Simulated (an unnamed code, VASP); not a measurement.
**P in two plane-wave programs**

Wanted: the spread between two codes on one cell, functional and k mesh. The cell is taken from a series of runs on this material, whose earlier steps may have relaxed, scaled, displaced or heated it; both programs get it as it stands.

Main program and level: unnamed code; plane waves, with VASP 6.6.1 beside it; PBEsol.

### Step 1. The structure

The cell holds 4 atoms: 4 P. Cell: a = 4.248 Å, b = 3.217 Å, c = 17.131 Å, α = 90.0°, β = 90.0°, γ = 90.0°. It derives from P. As first built, before any earlier steps moved the atoms or strained the cell (in the runner's words): kind sheets cut from a layered crystal; sheets 1; series ['strain P', -3, 'biaxial strain (%)']. Vacuum lies along c.

### Step 2. VASP: single point, PBEsol

With cell and atoms fixed, the geometry can't cause a difference; cores, projectors, grids and the points listed under the comparison can.

Lines of VASP's logs that name or quote its potential files are left out.

Input file INCAR:

```
SYSTEM = P
PREC = Accurate
ENCUT = 400
EDIFF = 1E-06
NELM = 120
ISMEAR = -1
SIGMA = 0.02
LREAL = .FALSE.
ALGO = Normal
GGA = PS
NBANDS = 16
LORBIT = 11
LWAVE = .FALSE.
LCHARG = .FALSE.
ISIF = 2
LASPH = .TRUE.
GGA_COMPAT = .FALSE.
EFERMI = MIDGAP
```

Input file POSCAR:

```
P
1.0
    4.2479210000      0.0000000000      0.0000000000
    0.0000000000      3.2169080000      0.0000000000
    0.0000000000      0.0000000000     17.1307681600
P
4
Direct
    0.4254455666      0.0000000000      0.5623805201
    0.0745544334      0.5000000000      0.5623805201
    0.9254455666      0.5000000000      0.4376194799
    0.5745544334      0.0000000000      0.4376194799
```

Input file KPOINTS:

```
Automatic mesh
0
Gamma
6 8 1
0 0 0
```

Potentials, in the order of the species: P (PBE family, release 64).

The run is started by

```bash
mpirun -np 1 vasp_std
```

Numbers of over 12 decimals in the logs are rounded to 6 here.

The program printed:

```text
[banner, memory and clock lines left out]
running    1 mpi-ranks, on    1 nodes
 distrk:  each k-point on    1 cores,    1 groups
 distr:  one band on    1 cores,    1 groups

 POSCAR found type information on POSCAR P
 POSCAR found :  1 types and       4 ions
|                                                                             |
|               ----> ADVICE to this user running VASP <----                  |
|                                                                             |
|     You enforced a specific xc type in the INCAR file but a different       |
|     [... a line on the potential file left out ...]
|     I HOPE YOU KNOW WHAT YOU ARE DOING!                                     |
|                                                                             |

 LDA part: xc-table for (Slater+PW92), standard interpolation
 POSCAR, INCAR and KPOINTS ok, starting setup
 FFT: planning ... GRIDC
 FFT: planning ... GRID_SOFT
 FFT: planning ... GRID
 WAVECAR not read
 entering main loop
       N       E                     dE             d eps       ncg     rms          rms(c)
DAV:   1     0.113035421275E+03    0.11304E+03   -0.61485E+03   640   0.753E+02
DAV:   2    -0.118025271347E+02   -0.12484E+03   -0.11997E+03   952   0.158E+02
DAV:   3    -0.228324702210E+02   -0.11030E+02   -0.10960E+02   872   0.551E+01
DAV:   4    -0.230540094927E+02   -0.22154E+00   -0.22118E+00   896   0.942E+00
DAV:   5    -0.230598514802E+02   -0.58420E-02   -0.58415E-02   992   0.133E+00    0.107E+01
DAV:   6    -0.228606542461E+02    0.19920E+00   -0.13426E-01   840   0.199E+00    0.620E+00
DAV:   7    -0.227736969499E+02    0.86957E-01   -0.21564E-01   808   0.251E+00    0.413E-01
DAV:   8    -0.227720918377E+02    0.16051E-02   -0.20303E-02   832   0.908E-01    0.208E-01
DAV:   9    -0.227719680836E+02    0.12375E-03   -0.10392E-03  1024   0.192E-01    0.144E-01
DAV:  10    -0.227715232799E+02    0.44480E-03   -0.73388E-04   752   0.138E-01    0.846E-02
DAV:  11    -0.227713652415E+02    0.15804E-03   -0.19872E-04   864   0.688E-02    0.474E-02
DAV:  12    -0.227717210533E+02   -0.35581E-03   -0.47810E-04   760   0.835E-02    0.676E-02
DAV:  13    -0.227717229651E+02   -0.19118E-05   -0.17379E-05   912   0.211E-02    0.266E-02
DAV:  14    -0.227718750199E+02   -0.15205E-03   -0.18131E-05   776   0.232E-02    0.417E-02
DAV:  15    -0.227718437036E+02    0.31316E-04   -0.31488E-05   760   0.184E-02    0.302E-02
DAV:  16    -0.227718917314E+02   -0.48028E-04   -0.35966E-06   744   0.932E-03    0.565E-03
DAV:  17    -0.227719678644E+02   -0.76133E-04   -0.84879E-06   728   0.104E-02    0.127E-02
DAV:  18    -0.227719841634E+02   -0.16299E-04   -0.50221E-07   672   0.303E-03    0.744E-03
DAV:  19    -0.227720008465E+02   -0.16683E-04   -0.14075E-06   640   0.423E-03    0.370E-04
DAV:  20    -0.227720036784E+02   -0.28318E-05   -0.15976E-07   648   0.176E-03    0.438E-04
DAV:  21    -0.227720062434E+02   -0.25650E-05   -0.20018E-07   600   0.128E-03    0.798E-04
DAV:  22    -0.227720063161E+02   -0.72719E-07   -0.78899E-09   544   0.409E-04
   1 F= -.22772006E+02 E0= -.22772004E+02  d E =-.546405E-05
```

OUTCAR, selected parts (step 2):

```text
ion  position               nearest neighbor table
   1  0.425  0.000  0.562-   2 2.19   2 2.19   4 2.23
   2  0.075  0.500  0.562-   1 2.19   1 2.19   3 2.23
   3  0.925  0.500  0.438-   4 2.19   4 2.19   2 2.23
   4  0.575  0.000  0.438-   3 2.19   3 2.19   1 2.23

  LATTYP: Found a simple orthorhombic cell.
 ALAT       =     3.2169080000
 B/A-ratio  =     1.3204981305
 C/A-ratio  =     5.3252278772

 Subroutine GETGRP returns: Found  8 space group operations
 (whereof  4 operations were pure point group operations)

The static configuration has the point symmetry C_2h.
 The point group associated with its full space group is D_2h.

 Found     20 irreducible k-points:

   k-points           NKPTS =     20   k-points in BZ     NKDIM =     20   number of bands    NBANDS=     16

   dimension x,y,z NGX =    28 NGY =   24 NGZ =  112
   dimension x,y,z NGXF=    56 NGYF=   48 NGZF=  224

   ENCUT  =  400.0 eV  29.40 Ry    5.42 a.u.   6.93  5.25 27.94*2*pi/ulx,y,z

   NELECT =      20.0000    total number of electrons

 k-points in reciprocal lattice and weights: Automatic mesh
   0.00000000  0.00000000  0.00000000       0.021
   0.16666667  0.00000000  0.00000000       0.042
   0.33333333  0.00000000  0.00000000       0.042
   0.50000000  0.00000000  0.00000000       0.021
   0.00000000  0.12500000  0.00000000       0.042
   0.16666667  0.12500000  0.00000000       0.083
   0.33333333  0.12500000  0.00000000       0.083
   0.50000000  0.12500000  0.00000000       0.042
   0.00000000  0.25000000  0.00000000       0.042
[...]
0.33333333  0.50000000  0.00000000       0.042
   0.50000000  0.50000000  0.00000000       0.021

 average (electrostatic) potential at core
       1 -90.1090       2 -90.1090       3 -90.1090       4 -90.1090

 E-fermi :  -1.0243

 k-point     1 :       0.0000    0.0000    0.0000
  band No.  band energies     occupation
    ...
      6      -5.5671      2.00000
      7      -4.6601      2.00000
      8      -3.5783      2.00000
      9      -2.8333      2.00000
     10      -1.2106      1.99982
     11      -0.8645      0.00068
     12       0.4079      0.00000
     13       1.8363      0.00000
     14       2.6709      0.00000
     15       2.9911      0.00000
    ...

 k-point     2 :       0.1667    0.0000    0.0000
  band No.  band energies     occupation
    ...
      6      -5.5035      2.00000
      7      -4.5239      2.00000
      8      -2.8945      2.00000
      9      -2.4614      2.00000
     10      -2.2368      2.00000
     11      -0.0363      0.00000
     12       0.5471      0.00000
     13       1.5716      0.00000
     14       2.3126      0.00000
     15       3.2273      0.00000
    ...

 k-point     3 :       0.3333    0.0000    0.0000
  band No.  band energies     occupation
    ...
      6      -4.1436      2.00000
      7      -3.9067      2.00000
      8      -3.3378      2.00000
      9      -3.1464      2.00000
     10      -1.2082      1.99980
     11       0.6444      0.00000
     12       1.0062      0.00000
     13       1.3474      0.00000
     14       1.9476      0.00000
     15       3.1049      0.00000
    ...

  Total        1.5950405      3.2389051      0.0297653      0.0000000      0.0000000     -0.0000000
  in kB       10.9166753     22.1675091      0.2037180      0.0000000      0.0000000     -0.0000000
  external PRESSURE =      11.0959675 kB  Pullay stress =       0.0000000 kB

  energy-cutoff  :      400.00
  volume of cell :      234.09
      direct lattice vectors                 reciprocal lattice vectors
     4.247921000  0.000000000  0.000000000     0.235409274  0.000000000  0.000000000
     0.000000000  3.216908000  0.000000000     0.000000000  0.310857507  0.000000000
     0.000000000  0.000000000 17.130768160     0.000000000  0.000000000  0.058374498

 POSITION                                       TOTAL-FORCE (eV/Angst)
 -----------------------------------------------------------------------------------
      1.80726      0.00000      9.63401        -0.002690      0.000000      0.009072
      0.31670      1.60845      9.63401         0.002690     -0.000000      0.009072
      3.93122      1.60845      7.49676        -0.002690     -0.000000     -0.009072
      2.44066      0.00000      7.49676         0.002690     -0.000000     -0.009072
 -----------------------------------------------------------------------------------
    total drift:                                0.000000     -0.000000     -0.000000

  FREE ENERGIE OF THE ION-ELECTRON SYSTEM (eV)
  ---------------------------------------------------
  free  energy   TOTEN  =       -22.7720063161 eV

  energy  without entropy=      -22.7720008521  energy(sigma->0) =      -22.77200358

 total charge
# of ion       s       p       d       tot
------------------------------------------
    1        1.077   1.396   0.000   2.473
    2        1.077   1.396   0.000   2.473
    3        1.077   1.396   0.000   2.473
    4        1.077   1.396   0.000   2.473
--------------------------------------------------
tot          4.308   5.586   0.000   9.894

[... 3 further parts left out ...]
```

### Step 3. The unnamed code: single point, PBEsol

The unnamed code runs on its PAW soft_1 files.

The same cell, functional, mesh and smearing now go to the unnamed code, which takes its cutoff from its data sets.

Input file input.yaml:

```yaml
crystal:
  lattice:
    - [4.247921, 0.0, 0.0]
    - [0.0, 3.216908, 0.0]
    - [0.0, 0.0, 17.13076816]
  atoms:
    - { symbol: P, position: [0.4254455666, 0.0, 0.5623805201] }
    - { symbol: P, position: [0.0745544334, 0.5, 0.5623805201] }
    - { symbol: P, position: [0.9254455666, 0.5, 0.4376194799] }
    - { symbol: P, position: [0.5745544334, 0.0, 0.4376194799] }
kpoints:
  mp_grid: { grid: [6, 8, 1] }
scf:
  occupations: { method: fermi_dirac, width: 0.02 }
  n_extra_bands: 8
hamiltonian:
  xc: pbesol
  pseudopotentials: { kind: paw, paw: { folder: soft_1 }, xc_functional: pbe }
output:
  forces: true
  write_potential: true
  volumetric_format: []
  dos:
    projected: true
    de: 0.05
    e_range: [-30, 12]
    method: { smearing: { sigma: 0.12, scheme: gaussian } }
  eigenstates:
    kpoints:
      - [0.5, 0.0, 0.0]
      - [0.45, 0.0, 0.0]
      - [0.4, 0.0, 0.0]
      - [0.35, 0.0, 0.0]
      - [0.3, 0.0, 0.0]
      - [0.25, 0.0, 0.0]
      - [0.2, 0.0, 0.0]
      - [0.15, 0.0, 0.0]
      - [0.1, 0.0, 0.0]
      - [0.05, 0.0, 0.0]
      - [0.0, 0.0, 0.0]
      - [0.0, 0.03571429, 0.0]
      - [0.0, 0.07142857, 0.0]
      - [0.0, 0.10714286, 0.0]
      - [0.0, 0.14285714, 0.0]
      - [0.0, 0.17857143, 0.0]
      - [0.0, 0.21428571, 0.0]
      - [0.0, 0.25, 0.0]
      - [0.0, 0.28571429, 0.0]
      - [0.0, 0.32142857, 0.0]
      - [0.0, 0.35714286, 0.0]
      - [0.0, 0.39285714, 0.0]
      - [0.0, 0.42857143, 0.0]
      - [0.0, 0.46428571, 0.0]
      - [0.0, 0.5, 0.0]
      - [0.05, 0.5, 0.0]
      - [0.1, 0.5, 0.0]
      - [0.15, 0.5, 0.0]
      - [0.2, 0.5, 0.0]
      - [0.25, 0.5, 0.0]
      - [0.3, 0.5, 0.0]
      - [0.35, 0.5, 0.0]
      - [0.4, 0.5, 0.0]
      - [0.45, 0.5, 0.0]
      - [0.5, 0.5, 0.0]
      - [0.5, 0.46428571, 0.0]
      - [0.5, 0.42857143, 0.0]
      - [0.5, 0.39285714, 0.0]
      - [0.5, 0.35714286, 0.0]
      - [0.5, 0.32142857, 0.0]
      - [0.5, 0.28571429, 0.0]
      - [0.5, 0.25, 0.0]
      - [0.5, 0.21428571, 0.0]
      - [0.5, 0.17857143, 0.0]
      - [0.5, 0.14285714, 0.0]
      - [0.5, 0.10714286, 0.0]
      - [0.5, 0.07142857, 0.0]
      - [0.5, 0.03571429, 0.0]
    e_range: [-8.0, 6.0]
    unfold:
      supercell_matrix: [[1, 0, 0], [0, 1, 0], [0, 0, 1]]
      layers:
        axis: 3
        edges: [0.204122, 0.408432, 0.464975, 0.535025, 0.591568, 0.795878]
```

The run is started by

```bash
dft run input.yaml --threads 4 --pin off --max-ram 11264MiB --backend cpu --events-out ev --progress --plain --runs-dir out
```

The program printed:

```text
scf.n_extra_bands = 8 over 10 filled bands (N_el = 20.0): the run solves 18 bands
Engine: dft, aarch64-unknown-linux-gnu
Pseudopotentials: kind: paw
Pseudopotential: P, paw, valence charge 5, recommended cutoff 420 eV (normal), soft_1/P.paw
Functional definition: PBEsol
  exchange = pbesol_x
  correlation = pbesol_c
Crystal: 4 atoms, lattice volume = 234.095 Å³
Basis set: ecut = 420 eV, 4557 PW (Γ), exchange–correlation on 60×48×240 points (8 copies of the dense FFT grid, shifted against one another)
Bands: 18, of which v1, the nominal top of the filled ones, is band 10 counted from 1 (9 counted from 0)
Symmetry: 8 space group operations
Space group: Pmna (ITA 53), of the structure as read, at distance tolerance 6.2e-5 Å
k-points: 20 of 48
Non-local potential: P, projectors of the file, l = 0: 2, l = 1: 2, l = 2: 1
PAW form: soft (Blöchl's): semilocal exchange-correlation on the pseudo side does not see the compensation charge
PAW frozen core: P, regenerated for the run's functional, and the local potential with it (the file was generated under x = pbe(κ = 0.804, μ = 0.219515), c = pbe(β = 0.066725))
PAW one-centre angular grid: P, 110 points (default); XC on 64 Gauss nodes
Initial density: superposition of atomic densities (neutral atoms: chi_scale 0, normalization atom)
Initial wavefunctions: pseudopotential atomic-orbital guess
Functional: x = pbesol(κ = 0.804, μ = 0.123457), c = pbesol(β = 0.046)
SCF iter   1: F=—  HF=-2960.156011 eV  |F-HF|=—  |Δ(HF+E_count)|=         —  Δρ=2.28e-2  dr2=9.32e-1  ethr=3.10e-3  ⟨swp⟩=11.8  Hψ=3415  notcnv=0
preconditioner: auto → Resta (q_TF=auto, 1.811 Å⁻¹)  ε∞=2.1  [insulator: Δε(μ)=0.516 eV  Ē_g=10.588 eV  σ=0.020 eV  W_gap=1.00  n_scr=18 (ndim 8)  ℏωp=10.9 eV  f_vac=0.605  D(μ)=0.00/eV (n_scr^D=0)  ε∞_Penn≈2.1  vacuum switching on, ρ_ref=8.1e-3 e/Å³]
SCF iter   2: F=—  HF=-2959.916251 eV  |F-HF|=—  |Δ(HF+E_count)|=   2.40e-1  Δρ=1.15e-2  dr2=2.16e-1  ethr=3.10e-3  ⟨swp⟩=1.4  Hψ=541  notcnv=0  defer=32
SCF iter   3: F=—  HF=-2959.858392 eV  |F-HF|=—  |Δ(HF+E_count)|=   5.79e-2  Δρ=8.03e-4  dr2=2.26e-3  ethr=1.08e-3  ⟨swp⟩=3.0  Hψ=599  notcnv=0  defer=54
SCF iter   4: F=—  HF=-2959.858331 eV  |F-HF|=—  |Δ(HF+E_count)|=   6.10e-5  Δρ=2.73e-4  dr2=2.81e-4  ethr=1.13e-5  ⟨swp⟩=3.4  Hψ=764  notcnv=0  defer=55
SCF iter   5: F=—  HF=-2959.858394 eV  |F-HF|=—  |Δ(HF+E_count)|=   6.34e-5  Δρ=6.64e-5  dr2=2.88e-5  ethr=1.40e-6  ⟨swp⟩=2.1  Hψ=438  notcnv=0  defer=55
SCF iter   6: F=—  HF=-2959.858397 eV  |F-HF|=—  |Δ(HF+E_count)|=   3.11e-6  Δρ=4.01e-5  dr2=7.40e-6  ethr=1.44e-7  ⟨swp⟩=2.4  Hψ=583  notcnv=0  defer=55
SCF iter   7: F=—  HF=-2959.858396 eV  |F-HF|=—  |Δ(HF+E_count)|=   1.59e-6  Δρ=1.21e-5  dr2=5.85e-7  ethr=3.70e-8  ⟨swp⟩=2.4  Hψ=455  notcnv=0  defer=55
SCF iter   8: F=-2959.858396 eV  HF=-2959.858396 eV  |F-HF|=2.14e-10  |Δ(HF+E_count)|=   9.97e-8  Δρ=1.13e-6  dr2=4.43e-9  ethr=5.00e-10  ⟨swp⟩=21.1  Hψ=3523  notcnv=0
SCF 1 converged in 8 iterations: F = -2959.858396 eV  dr2 = 4.43e-9
  greatest PAW one-centre occupation: 0.804 electrons in one spin orbital (limit 2), on the P atom at site 3 (counted from 0), in its partial waves of l = 0
NSCF: frozen V_eff on 48 k-points
SCF converged after 8 iterations
Free energy (F): -2959.858396 eV
Harris-Foulkes:  -2959.858396 eV  (|F-HF|=2.14e-10)
Internal energy: -2959.858388 eV  (E = F + TS)
E sigma→0 (E₀):  -2959.858392 eV
Entropy (-TS):   -0.000008 eV (-0.002 meV/atom)
Fermi energy:    -0.701353 eV
--- Per-component energies (eV) ---
  E_band       = -145.655631
  E_kinetic    = 276.601057
  E_local      = -4523.115730  (includes V_loc(G=0)·N_el)
  E_nonlocal   = 131.034667
  E_hartree    = 2122.508711
  E_xc         = -288.827906
  E_vxc        = -244.394017  (∫ρ·V_xc dr)
  E_paw        = -2172.835365  (= ΣΔE_a)
  E_vpaw       = -30.800224  (= ΣTr[D̂ρ^β])
  E_aug_tail   = -0.000001  (compensation charges beyond the density's cutoff)
  E_ewald      = 1494.591794
  E_core_change = 0.184385  (= ΣΔE_core)
  E_smearing   = -0.000008  (= −TS)
  E_closure    = 0.000000  (closes the sum)
  Σ components = -2959.858396   (vs F -2959.858396, Δ=0.00e0)
--- Forces (eV/Å), atoms counted from 1 ---
  atom   1  P      0.01584819     0.00000000     0.02857656
  atom   2  P     -0.01584819     0.00000000     0.02857656
  atom   3  P      0.01584819     0.00000000    -0.02857656
  atom   4  P     -0.01584819     0.00000000    -0.02857656
  max |Σ_I F_I| component: 3.47e-18 eV/Å
--- Band table (eV; the first three rows and the last of 20) ---
  k-point 0: bands = [... 6 lower, -4.3533, -3.2513, -2.5306, -0.8817, -0.5498, 0.7008, 2.1139, 2.9756, ... 4 higher]
  k-point 1: bands = [... 6 lower, -5.3187, -3.4445, -3.1202, -0.9047, -0.3553, 1.8790, 2.2136, 3.3983, ... 4 higher]
  k-point 2: bands = [... 6 lower, -5.3703, -3.7981, -2.8509, -1.3582, 0.2220, 0.2986, 2.2091, 2.9120, ... 4 higher]
  k-point 19: bands = [... 6 lower, -6.2059, -6.2059, -2.4692, -2.4692, 1.3772, 1.3772, 3.8754, 3.8754, ... 4 higher]
```

Elapsed: 4.2 s, on 4 threads of Arm Neoverse V1, shared host; peak memory 0.5 GiB.

In the SCF lines HF is the Harris–Foulkes energy and dr2 the Hartree energy of the density residual, in eV; the loop may stop once dr2 is under the threshold and the program's other checks hold. Hψ counts applications of the Hamiltonian.

### Step 4. Differences

Known differences besides the potentials themselves: the cutoff is 420 eV in the unnamed code and 400 eV in VASP; the unnamed code makes its cores anew for this functional, VASP keeps those of its PBE data sets. Total energies have different zeros and are not compared.

The two programs side by side:

| quantity | unnamed code | VASP | difference |
| --- | --- | --- | --- |
| gap on the k mesh (eV) | 0.327 | 0.344 | -0.017 |

The largest component of a force difference here is 20 meV/Å. A gap on the mesh is an upper bound, since the band edges may lie between its points. Where the cell holds vacuum, a pressure given here is an average over it and none of the material.

### Step 5. What came out

* r.m.s. force difference (single point, PBEsol): 16 meV/Å

The r.m.s. force difference is 16 meV/Å (single point, PBEsol), beyond the 12 meV/Å picked in this series as the mark of a large difference. What causes the difference of the single point, PBEsol pair stays open here. 1 further pair of this series is not shown here. How closely two codes agree says nothing of how well the functional describes the real material.

[Lines on the potential files, build, host, timing and source positions are cut from VASP's logs without a mark.]

[Logs are printed without paths, hosts, clocks, repeated set-up lines and the standing remarks that a program may print on its own settings, such as how far it seeks lower states.]

[Hosts, paths, dates, database ids (printed as entryN), source tags and the programs' standing remarks are cut or masked in the printed files.]

[VASP runs that did not converge can be left out without a line of their own.]
